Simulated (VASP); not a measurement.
Nb4Ir3: work function with PBE

The system is Nb4Ir3, a slab with vacuum.

```xyz
7
Lattice="2.8480 0.0000 0.0000 0.0000 2.8480 0.0000 0.0000 0.0000 26.5890" Properties=species:S:1:pos:R:3 pbc="T T T"
Nb    1.4240    1.4240    7.5000
Nb    1.4240    1.4240   11.3630
Nb    1.4240    1.4240   15.2260
Nb    1.4240    1.4240   19.0890
Ir    0.0000    0.0000    9.4315
Ir    0.0000    0.0000   13.2945
Ir    0.0000    0.0000   17.1575
```

* Program: VASP 6.6.1
* Task: work function
* Functional: PBE
* Potentials or basis: VASP PAW PBE potentials, release 64 (Nb_sv, Ir)
* Cutoff: 520 eV
* k mesh: 9 × 9 × 1
* Occupations: fermi-dirac, width 0.05 eV
* Spin: no spin polarisation
* Dipole correction: yes
* Further INCAR settings: ALGO = Normal; EDIFF = 1e-07; EFIELD = -0.1

- Largest force: 0.636 eV/Å
- Band gap on the k mesh: none (metal or under the smearing width)
- Work function of the upper face: 5.06 eV
- Work function of the lower face: 4.38 eV

Forces in eV/Å, atoms in the order of the input:
```
Nb   0.000  0.000  0.300
Nb   0.000  0.000 -0.077
Nb   0.000  0.000  0.071
Nb   0.000  0.000 -0.300
Ir   0.000  0.000 -0.633
Ir   0.000  0.000  0.002
Ir   0.000  0.000  0.636
```

Levels at points of the mesh, in eV from the Fermi level:
```
           k point  band 37  band 38  band 39  band 40  band 41  band 42  band 43  band 44  band 45  band 46
(0.00, 0.00, 0.00)    -1.13    -0.35    -0.28    -0.25    -0.18    -0.06     0.24     1.19     1.42     1.95
```

It took 7.6 min on 1 thread of Intel(R) Xeon(R) 6975P-C (Granite Rapids), with other jobs on the host, peak memory 0.39 GiB.

Spin-orbit coupling is left out, which matters for the levels of Ir.
